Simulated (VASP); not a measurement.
# Au, partial densities around the Fermi level: which settings are enough?

Au, Fm-3m (no. 225), 1 atom in the cell. LDA, partial densities in energy windows; PAW potentials Au (LDA set). VASP 6.6.1.

Wanted: states in the windows, as if all were filled within 5 %; shares of the elements in the window within 0.02.

POSCAR:
```
Au
1.0
    0.0000000000      2.0350000000      2.0350000000
    2.0350000000      0.0000000000      2.0350000000
    2.0350000000      2.0350000000      0.0000000000
Au
1
Direct
    0.0000000000      0.0000000000      0.0000000000
```

The series start from k mesh: 14 × 14 × 14; Cutoff ENCUT (eV): 500; Smearing SIGMA (eV): 0.05. Each series keeps the choices made before it, and each single choice may use up half of a tolerance. Times cover all steps of a run.

## k mesh

| k mesh | States in the windows, as if all were filled, largest deviation against the largest value | Shares of the elements in the window, largest deviation | Time (s) |
|---|---|---|---|
| 6 × 6 × 6 | 86 % | 0.000 | 6.4 |
| 9 × 9 × 9 | 50 % | 0.000 | 8.0 |
| 14 × 14 × 14 | 20 % | 0.000 | 10 |
| 20 × 20 × 20 (reference) | 0 % | 0.000 | 18 |

Chosen: 20 × 20 × 20; the next looser run is off by more than half of the tolerance, so convergence isn't shown beyond this value.

## Cutoff ENCUT (eV)

| Cutoff ENCUT (eV) | States in the windows, as if all were filled, largest deviation against the largest value | Shares of the elements in the window, largest deviation | Time (s) |
|---|---|---|---|
| 300 | 0 % | 0.000 | 10 |
| 400 | 0 % | 0.000 | 17 |
| 500 | 0 % | 0.000 | 18 |
| 700 (reference) | 0 % | 0.000 | 34 |

Chosen: 300, the loosest value from which every tighter one stays within half of the tolerance.

## Smearing SIGMA (eV)

| Smearing SIGMA (eV) | States in the windows, as if all were filled, largest deviation against the largest value | Shares of the elements in the window, largest deviation | Time (s) |
|---|---|---|---|
| 0.2 | 3.8 % | 0.000 | 9.9 |
| 0.05 | 5.7 % | 0.000 | 10 |
| 0.02 (reference) | 0 % | 0.000 | 9.2 |

Chosen: 0.02; the next looser run is off by more than half of the tolerance, so convergence isn't shown beyond this value.

These runs use the 20 × 20 × 20 mesh, and narrower widths need denser meshes.

## All choices together

| Input | States in the windows, as if all were filled, largest deviation against the largest value | Shares of the elements in the window, largest deviation | Time (s) |
|---|---|---|---|
| program defaults, k points 0.5 per Å apart (naive) | 92 % | 0.000 | 4.3 |
| chosen settings | 0 % | 0.000 | 9.2 |
| reference settings throughout | 0 % | 0.000 | 31 |

The chosen settings stay within the tolerance of the reference run, but the reference itself isn't shown to be converged in: k mesh, Smearing SIGMA (eV).

Values of the reference run: States in the windows, as if all were filled: 0.1545, 0.315, 0.2722, 0.285 electrons a cell; Shares of the elements in the window: 1, 1, 1, 1.

## The input

INCAR.step1:
```
SYSTEM = Au
  PREC = Accurate
  ENCUT = 300
  EDIFF = 1E-6
  ISMEAR = 0
  SIGMA = 0.02
  LASPH = .TRUE.
  LREAL = .FALSE.
  ALGO = Normal
  NELM = 120
  LWAVE = .TRUE.
  LCHARG = .FALSE.
  NBANDS = 16
  KPAR = 2
  GGA = CA
  LMAXMIX = 4
```

INCAR.step2, as INCAR.step1 but for:
```
- LWAVE = .TRUE.
- KPAR = 2
+ ISTART = 1
+ LWAVE = .FALSE.
+ LPARD = .TRUE.
+ NBMOD = -3
+ EINT = -0.25 0.25
```

INCAR.step3, as INCAR.step2 but for:
```
- EINT = -0.25 0.25
+ EINT = -1 0
```

INCAR.step4 to INCAR.step5 change the same tag again: EINT = 0 1, 1 2.

KPOINTS:
```
Automatic mesh
0
Gamma
  20 20 20
  0 0 0
```

Commands (each step's output is kept before the next begins):
```
cat potpaw_LDA.64/Au/POTCAR > POTCAR
cp INCAR.step1 INCAR
mpirun -np 2 vasp_std > vasp.out
cp INCAR.step2 INCAR
mpirun -np 1 vasp_std > vasp.out
cp INCAR.step3 INCAR
mpirun -np 1 vasp_std > vasp.out
cp INCAR.step4 INCAR
mpirun -np 1 vasp_std > vasp.out
cp INCAR.step5 INCAR
mpirun -np 1 vasp_std > vasp.out
```

The chosen input took VASP 6.6.1 9.2 s on 2 cores (Intel Xeon Platinum 8559C (Emerald Rapids)), a shared host.

## An input that fails: window meant from the Fermi level but read as absolute energies

It runs to its end, but against the unchanged starting input it is off by 85 % in the states in the windows, as if all were filled, 0.000 in the shares of the elements in the window.

Changes against the starting input:
```
(steps 2 and 3 and 4 and 5)
- NBMOD = -3
+ NBMOD = -2
```
